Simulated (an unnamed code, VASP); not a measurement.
# Cross-check of Ga36N35 (V_N) between VASP and the unnamed code

One calculation is typed for both programs; each brings its own data sets. How far apart do they land? Of the first pair: The structure shown is the start of the unnamed-code relaxation below; VASP solves that cell, so the two are compared at the walk's first step.

Program: the unnamed code. Level of theory: plane waves, with VASP 6.6.1 beside it; r2SCAN. Results are calculated unless marked as measured.

### Step 1. The structure

The cell holds 71 atoms: 36 Ga and 35 N. Its edges and angles: a = 9.550 Å, b = 9.550 Å, c = 10.368 Å, α = 90.0°, β = 90.0°, γ = 120.0°. It derives from GaN (GaN (P6_3mc)). Nearest the centre at fractional (0.556, 0.444, 0.438): Ga30 at 1.92 Å, Ga17 at 1.95 Å, Ga14 at 1.96 Å, Ga18 at 1.98 Å, N64 at 3.13 Å, N56 at 3.14 Å, N53 at 3.14 Å, N49 at 3.15 Å. The cell carries charge +2.

Structure file:

```xyz
71
Lattice="9.5498 0.0000 0.0000 -4.7749 8.2704 0.0000 0.0000 0.0000 10.3677" Properties=species:S:1:pos:R:3 pbc="T T T"
Ga    1.5910    0.8690    2.5920
Ga   -0.0250    1.8260    5.1380
Ga    1.5600    0.9160    7.8100
Ga    0.0180    1.8840   10.3610
Ga    0.0210    3.6570    2.5460
Ga   -1.5580    4.5840    5.1430
Ga    0.0490    3.6840    7.7770
Ga   -1.6270    4.6140    0.0243
Ga   -1.5690    6.4100    2.5490
Ga   -3.2070    7.3110    5.1640
Ga   -1.6020    6.4700    7.7400
Ga   -3.2100    7.3210   10.3340
Ga    4.7650    0.9030    2.6330
Ga    3.1600    1.8380    5.2240
Ga    4.7890    0.8750    7.7900
Ga    3.1570    1.7990   10.3460
Ga    3.1950    3.6270    2.5910
Ga    1.5580    4.5800    5.2140
Ga    3.1920    3.7140    7.7410
Ga    1.5780    4.5830    0.0423
Ga    1.5450    6.4330    2.5690
Ga    0.0040    7.3630    5.2280
Ga    1.6150    6.3900    7.7600
Ga   -0.0490    7.3530    0.0033
Ga    7.9520    0.9680    2.5810
Ga    6.3920    1.8810    5.1810
Ga    8.0020    0.8960    7.7780
Ga    6.4090    1.8380    0.0223
Ga    6.4170    3.6740    2.5880
Ga    4.7670    4.5480    5.1940
Ga    6.3320    3.7090    7.7570
Ga    4.7810    4.6010   10.3140
Ga    4.8210    6.4500    2.5780
Ga    3.2310    7.3500    5.1940
Ga    4.8170    6.4600    7.7740
Ga    3.1410    7.3250   10.3630
N     1.6150    0.9310    4.4980
N    -0.0390    1.8590    1.9710
N     1.6170    0.9300    9.7660
N    -0.0490    1.8440    7.1250
N    -0.0440    3.6530    4.5440
N    -1.5490    4.5730    1.9630
N     0.0440    3.6940    9.7390
N    -1.6320    4.5650    7.1280
N    -1.5700    6.4440    4.5840
N    -3.1720    7.3200    1.9860
N    -1.5720    6.3920    9.7020
N    -3.2120    7.3430    7.1720
N     4.7260    0.9290    4.5350
N     3.1390    1.8160    1.9400
N     4.7400    0.9010    9.7560
N     3.1850    1.7900    7.1460
N     1.5840    4.5600    1.9840
N     3.1420    3.6520    9.7390
N     1.5640    4.5540    7.1420
N     1.5930    6.3860    4.5220
N     0.0330    7.3150    1.9420
N     1.5600    6.4160    9.7590
N    -0.0300    7.3200    7.1080
N     7.9840    0.9600    4.5520
N     6.3760    1.8450    1.9970
N     7.9620    0.9190    9.6750
N     6.3180    1.8470    7.1250
N     6.3170    3.6780    4.5350
N     4.7920    4.5510    1.9640
N     6.3680    3.6980    9.6790
N     4.7880    4.6210    7.1730
N     4.7300    6.4250    4.5200
N     3.2170    7.3680    1.9810
N     4.7710    6.4350    9.7740
N     3.1880    7.3980    7.1490
```

### Step 2. The unnamed code: relaxation, r2SCAN

The unnamed code runs on its PAW soft_1 files.

The two programs are compared at the cell with which this relaxation starts, whose forces are those of its first step.

input.yaml

```yaml
crystal:
  lattice:
    - [3.18327261, 0.0, 0.0]
    - [-1.5916363, 2.75679494, 0.0]
    - [0.0, 0.0, 5.18383173]
  atoms:
    - { symbol: Ga, position: [0.666667, 0.333333, 0.499106] }
    - { symbol: Ga, position: [0.333333, 0.666667, 0.999106] }
    - { symbol: "N", position: [0.666667, 0.333333, 0.875894] }
    - { symbol: "N", position: [0.333333, 0.666667, 0.375894] }
  supercell: [3, 3, 2]
  defects: [{ vacancy: 34 }]
total_charge: 2
basis:
  ecutwfc: 500
  xc_grid: 2
hamiltonian:
  xc: r2scan
  pseudopotentials: { kind: paw, paw: { folder: soft_1 } }
kpoints:
  mp_grid: { grid: [1, 1, 1], shift: [0.25, 0.25, 0.25] }
magnetization:
  spin_polarized: true
  initial_magnetization: 1
  spin_locking: { lock_magnetization: hard }
scf:
  occupations: { method: fixed }
  max_iter: 80
output:
  forces: true
  charged_corrections:
    epsilon: [5.83, 5.83, 6.02]
    static_epsilon: [10.1, 10.1, 11.19]
    defect_position: [0.555556, 0.444444, 0.437947]
relax:
  f_tol: 0.02
  max_steps: 60
  random_displacement: { amplitude: 0.05, seed: 2140 }
checkpoint:
  write: "../qp2_M1.relax.run"
  compress: false
  write_wavefunctions: true
  write_every: 100000
```

Started as:

```
$ dft run input.yaml --threads 32 --pin off --max-ram 84787MiB --backend cuda --events-out ev --progress --plain --runs-dir out --max-vram 78GiB
```

Numbers of over 12 decimals in the logs are rounded to 6 here.

The program printed:

```text
Warning: This run holds its total moment fixed (magnetization.spin_locking.lock_magnetization: hard) and mixes its density by anderson or broyden (scf.mixing.algorithm, typed or taken by auto). Slabs with a fixed moment have converged under broyden above another state at the same moment, at the default mixing steps and at smaller ones, and under scf.lower_state_search: standard, light or off a state that such a mixer
Engine: dft, aarch64-unknown-linux-gnu
Pseudopotentials: kind: paw
Pseudopotential: Ga, paw, valence charge 13, recommended cutoff 500 eV (meta_gga), soft_1/Ga.paw
Pseudopotential: N, paw, valence charge 5, recommended cutoff 500 eV (meta_gga), soft_1/N.paw
Functional definition: r2SCAN
  parameter k0 = 0.174
  parameter k1 = 0.065
  parameter a1 = 4.9479
  exchange = r2scan_x(k0 = k0, k1 = k1, a1 = a1)
  correlation = r2scan_c
[...]
Crystal: 71 atoms, lattice volume = 818.845 Å³
Basis set: ecut = 500 eV, 20899 PW (Γ), exchange–correlation on 144×144×160 points (8 copies of the dense FFT grid, shifted against one another)
Bands: 392, of which v1, the nominal top of the filled ones, is band 321 counted from 1 (320 counted from 0)
Symmetry: 1 space group operations
k-points: 1
Non-local potential: Ga, projectors of the file, l = 0: 2, l = 1: 2, l = 2: 3, l = 3: 1
Non-local potential: N, projectors of the file, l = 0: 2, l = 1: 2, l = 2: 1
PAW form: soft (Blöchl's): semilocal exchange-correlation on the pseudo side does not see the compensation charge
PAW frozen core: Ga, regenerated for the run's functional (the file was generated under x = pbe(κ = 0.804, μ = 0.219515), c = pbe(β = 0.066725))
PAW frozen core: N, regenerated for the run's functional (the file was generated under x = pbe(κ = 0.804, μ = 0.219515), c = pbe(β = 0.066725))
PAW one-centre angular grid: Ga, 590 points (default); XC on 160 Gauss nodes
PAW one-centre angular grid: N, 302 points (default); XC on 160 Gauss nodes
Initial density: superposition of atomic densities (chi_scale 0.1, normalization cell, long waves kept (reshape's long-wave potential 0.24 eV rms))
Starting moments: Σ|m| = 1 μB on 71 of 71 sites
Initial wavefunctions: pseudopotential atomic-orbital guess
[...]
Functional: x = r2scan, c = r2scan; τ floored in thin density (d = 2e-4 eV/Å³)
SCF iter   1: F=—  HF=-150002.615716 eV  |Δ(HF+E_count)|=         —  Δρ=6.26e-2 (↑6.08e-2 ↓6.26e-2)  dr2=9.50e1  dr2_τ=2.44e0  dr2_m=5.11e-2  M=1.000 μB ∫|m|=1.055 μB  Hψ=2043
preconditioner: auto → Resta (q_TF=auto, 2.619 Å⁻¹)  ε∞=4.3  [insulator: Δε(μ)=0.904 eV  Ē_g=18.004 eV  n_scr=236 (ndim 8)  ℏωp=32.9 eV  f_vac=0.000  ε∞_Penn≈4.3]
spin=Collinear: Resta preconditioning applied to the charge; magnetization (m = ρ↑ − ρ↓) channel mixes plain (no charge-response kernel on spin).
SCF iter   2: F=—  HF=-149985.674310 eV  |Δ(HF+E_count)|=    1.69e1  Δρ=3.93e-2 (↑3.93e-2 ↓3.88e-2)  dr2=3.38e1  dr2_τ=1.33e-1  dr2_m=1.42e-3  M=1.000 μB ∫|m|=1.146 μB  Hψ=1489  κ⁻¹=1.0e0(r=1)
[...]
SCF iter  15: F=-149981.671820 eV  HF=-149981.671820 eV  |Δ(HF+E_count)|=   2.25e-6  Δρ=9.46e-6 (↑8.50e-6 ↓9.46e-6)  dr2=2.15e-6  dr2_τ=1.03e-8  dr2_m=3.99e-8  M=1.000 μB ∫|m|=1.176 μB  Hψ=2073
SCF 1 converged in 15 iterations: F = -149981.671820 eV  dr2 = 2.15e-6
  greatest PAW one-centre occupation: 0.994 electrons in one spin orbital (limit 2), on the Ga atom at site 1 (counted from 0), in its partial waves of l = 2
relax step   1: F+E_penalty+E_count = -149981.67181981 eV  Δ(F+E_penalty+E_count) = +0.000e0 eV  max|allowed force component| = 2.077e0 eV/Å  Δτ_max = 0.0000 Å  (15 SCF iters, dr2 threshold 1.00e-5 eV, accepted)
[...]
relax step   2: F+E_penalty+E_count = -149983.41547065 eV  Δ(F+E_penalty+E_count) = -1.744e0 eV  max|allowed force component| = 1.050e0 eV/Å  Δτ_max = 0.1337 Å  (8 SCF iters, dr2 threshold 1.00e-4 eV, accepted)
[...]
relax step   3: F+E_penalty+E_count = -149983.89261555 eV  Δ(F+E_penalty+E_count) = -4.771e-1 eV  max|allowed force component| = 7.791e-1 eV/Å  Δτ_max = 0.1950 Å  (8 SCF iters, dr2 threshold 6.89e-5 eV, accepted)
[...]
relax step   4: F+E_penalty+E_count = -149984.06975042 eV  Δ(F+E_penalty+E_count) = -1.771e-1 eV  max|allowed force component| = 1.288e-1 eV/Å  Δτ_max = 0.0919 Å  (7 SCF iters, dr2 threshold 1.00e-4 eV, accepted)
[...]
relax step   5: F+E_penalty+E_count = -149984.07270857 eV  Δ(F+E_penalty+E_count) = -2.958e-3 eV  max|allowed force component| = 1.907e-2 eV/Å  Δτ_max = 0.0207 Å  (8 SCF iters, dr2 threshold 1.04e-6 eV, accepted)
[...]
relax step   6: F+E_penalty+E_count = -149984.07270875 eV  Δ(F+E_penalty+E_count) = -1.806e-7 eV  max|allowed force component| = 1.912e-2 eV/Å  Δτ_max = 0.0000 Å  (3 SCF iters, accepted)
[...]
iter 1 solved again at ethr=5.08e-12 eV; its pass at ethr=3.10e-3 eV (dr2=3.26e-8 eV) is discarded
SCF iter   1: F=—  HF=-149984.072709 eV  |Δ(HF+E_count)|=         —  Δρ=1.37e-6 (↑1.37e-6 ↓1.29e-6)  dr2=3.19e-8  dr2_τ=1.32e-10  dr2_m=1.92e-10  M=1.000 μB ∫|m|=1.103 μB  Hψ=2817
[...]
SCF iter   2: F=-149984.072709 eV  HF=-149984.072709 eV  |Δ(HF+E_count)|=   9.43e-9  Δρ=1.03e-6 (↑1.01e-6 ↓1.03e-6)  dr2=1.96e-8  dr2_τ=5.44e-11  dr2_m=1.01e-11  M=1.000 μB ∫|m|=1.103 μB  Hψ=1433
SCF 7 converged in 2 iterations: F = -149984.072709 eV  dr2 = 1.96e-8
[...]
NSCF: frozen V_eff on 1 k-points
the band table was solved once a step of the walk had ended and its energy, with any forces and stress, was formed, with the checks that follow a solve (2816 applications of the Hamiltonian). They found nothing against the state; the energy, forces and stress were not computed again (output.eigenvalues in the input reference)
SCF converged after 2 iterations
Stability not checked: this state was not tested for a lower state beside it, because the mixer in use, unlike msr1, does not test its closes by its own steps (another_mixer; see scf.mixing.algorithm and scf.lower_state_search)
Magnetization: 1.0000 μB (321.0000 up, 320.0000 down)
Absolute magnetization: 1.1077 μB (∫|ρ↑−ρ↓|, with the PAW one-centre terms)
Spin contamination: 0.0029 ħ² per cell (⟨S²⟩ above its minimum at these occupations)
Per-site moments (μB) at R_I (Å): [(-6.143726847931959e-5, 0.796785), (5.742018391380168e-5, 0.799915), (0.044196, 0.783013), (-0.000291334, 0.796785), (0.000433072, 0.798894), (6.521267396489866e-5, 0.800288), (0.00328607, 0.795914), (-0.000150057, 0.798894), (-8.085870252055138e-5, 0.79
Free energy (F): -149984.072709 eV
Harris-Foulkes:  -149984.072709 eV  (|F-HF|=8.93e-9)
Internal energy: -149984.072709 eV  (E = F + TS)
E sigma→0 (E₀):  -149984.072709 eV
Fermi energy:    9.562199 (↑ 9.562199, ↓ 9.028627) eV
--- Per-component energies (eV) ---
  E_band       = -634.428480
  E_kinetic    = 8498.648174
  E_local      = -51725.117959  (includes V_loc(G=0)·N_el)
  E_nonlocal   = -1950.253041
  E_hartree    = 32721.813434
  E_xc         = -4091.894820
  E_vxc        = -4929.086536  (∫ρ·V_xc dr)
  E_paw        = -76952.453105  (= ΣΔE_a)
  E_vpaw       = -16240.723117  (= ΣTr[D̂ρ^β])
  E_aug_tail   = 0.000899  (compensation charges beyond the density's cutoff)
  E_vtau       = 268.476433  (kinetic-family band-sum trace: ∫τ·v_τ [+ j·A + Jᵃ·Aᵃ] dr)
  E_ewald      = -56460.271170
  E_core_change = -24.545120  (= ΣΔE_core)
  E_smearing   = -0.000000  (= −TS)
  E_closure    = -0.000000  (closes the sum)
  E_deformation_potential = 35.919090  (in the stress; not in F)
  Σ components = -149984.072709   (vs F -149984.072709, Δ=0.00e0)
--- Forces (eV/Å), atoms counted from 1 ---
  atom   1  Ga    -0.00150858    -0.00322598    -0.00267611
  atom   2  Ga     0.00256622     0.00238763    -0.00583962
  atom   3  N     -0.01195581    -0.00902593     0.00377198
  atom   4  N     -0.01024622    -0.00646490    -0.00434364
  atom   5  Ga    -0.00525224    -0.00345991     0.00419448
  atom   6  Ga     0.00227927     0.00595576     0.00826027
  [... 65 more lines of this table ...]
  max |Σ_I F_I| component: 8.38e-3 eV/Å
--- Charged-cell corrections in eV (Makov–Payne, q = +2.000 e, ε = [10.100, 10.100, 11.190]) ---
  F (periodic)     = -149984.072709  (uncorrected; the corrections below are reported, never added to it)
  E_corr1          = +0.839508  (monopole, q²α_M/2ε̄L, of the cell on which ε is isotropic)
  F Makov-Payne    = -149983.233201  (F + E_corr1; no measured alignment; for a localised charge, not one spread in a band: unchecked)
  no potential alignment in this run, which stands beside a crystal: run the host's input off dft write-host-input, and read the two finished runs by dft place-levels (neither reads a slab, a wire or a sheet, whose cell leaves a vacuum)
--- Band table (eV) ---
  k-point 0 ↑: bands = ["-7.2827", "-7.1134", "-7.0734", "-7.0056", "-6.8615", "-6.7973", "-6.7747", "-6.7506", "-6.7053", "-6.6488", "-6.6422", "-6.6249", "-6.5979", "-6.5828", "-6.5305", "-6.5202", 
  k-point 0 ↓: bands = ["-7.2598", "-7.0853", "-7.0514", "-6.9831", "-6.8407", "-6.7819", "-6.7465", "-6.7221", "-6.6647", "-6.6207", "-6.6113", "-6.6003", "-6.5799", "-6.5553", "-6.5178", "-6.5061", 
--- Relaxed structure (6 steps of the walk, 6 accepted, 0 SCFs on fresh bases) ---
  F+E_penalty+E_count = -149984.07270875 eV   max|allowed force component| = 1.912e-2 eV/Å
  atoms:
    - { symbol: Ga, position: [0.220170, 0.109916, 0.248662] }
    - { symbol: Ga, position: [0.108578, 0.220572, 0.501488] }
    - { symbol: N, position: [0.221418, 0.111611, 0.437604] }
    - { symbol: N, position: [0.110624, 0.221449, 0.188587] }
    - { symbol: Ga, position: [0.219143, 0.109405, 0.751556] }
    - { symbol: Ga, position: [0.109188, 0.221155, 1.000179] }
  [... 65 more lines of this table ...]
```

Run time: 8.4 s. Hardware: 1 × NVIDIA GB200 (shared by up to 2 runs) with 32 threads of Arm Neoverse V2, shared host; peak memory 2.3 GiB.

Reading the cycles: dr2 is the Hartree energy of the density residual (eV), the measure of convergence; HF is the Harris–Foulkes estimate of the energy, which meets the free energy F at convergence.

(Part 1 of 2 ends here.)

[Lines on the potential files, build, host, timing and source positions are cut from VASP's logs without a mark.]

[Logs are printed without paths, hosts, clocks, repeated set-up lines and the standing remarks that a program may print on its own settings, such as how far it seeks lower states.]

[Hosts, paths, dates, database ids (printed as entryN), source tags and the programs' standing remarks are cut or masked in the printed files.]

[VASP runs that did not converge can be left out without a line of their own.]
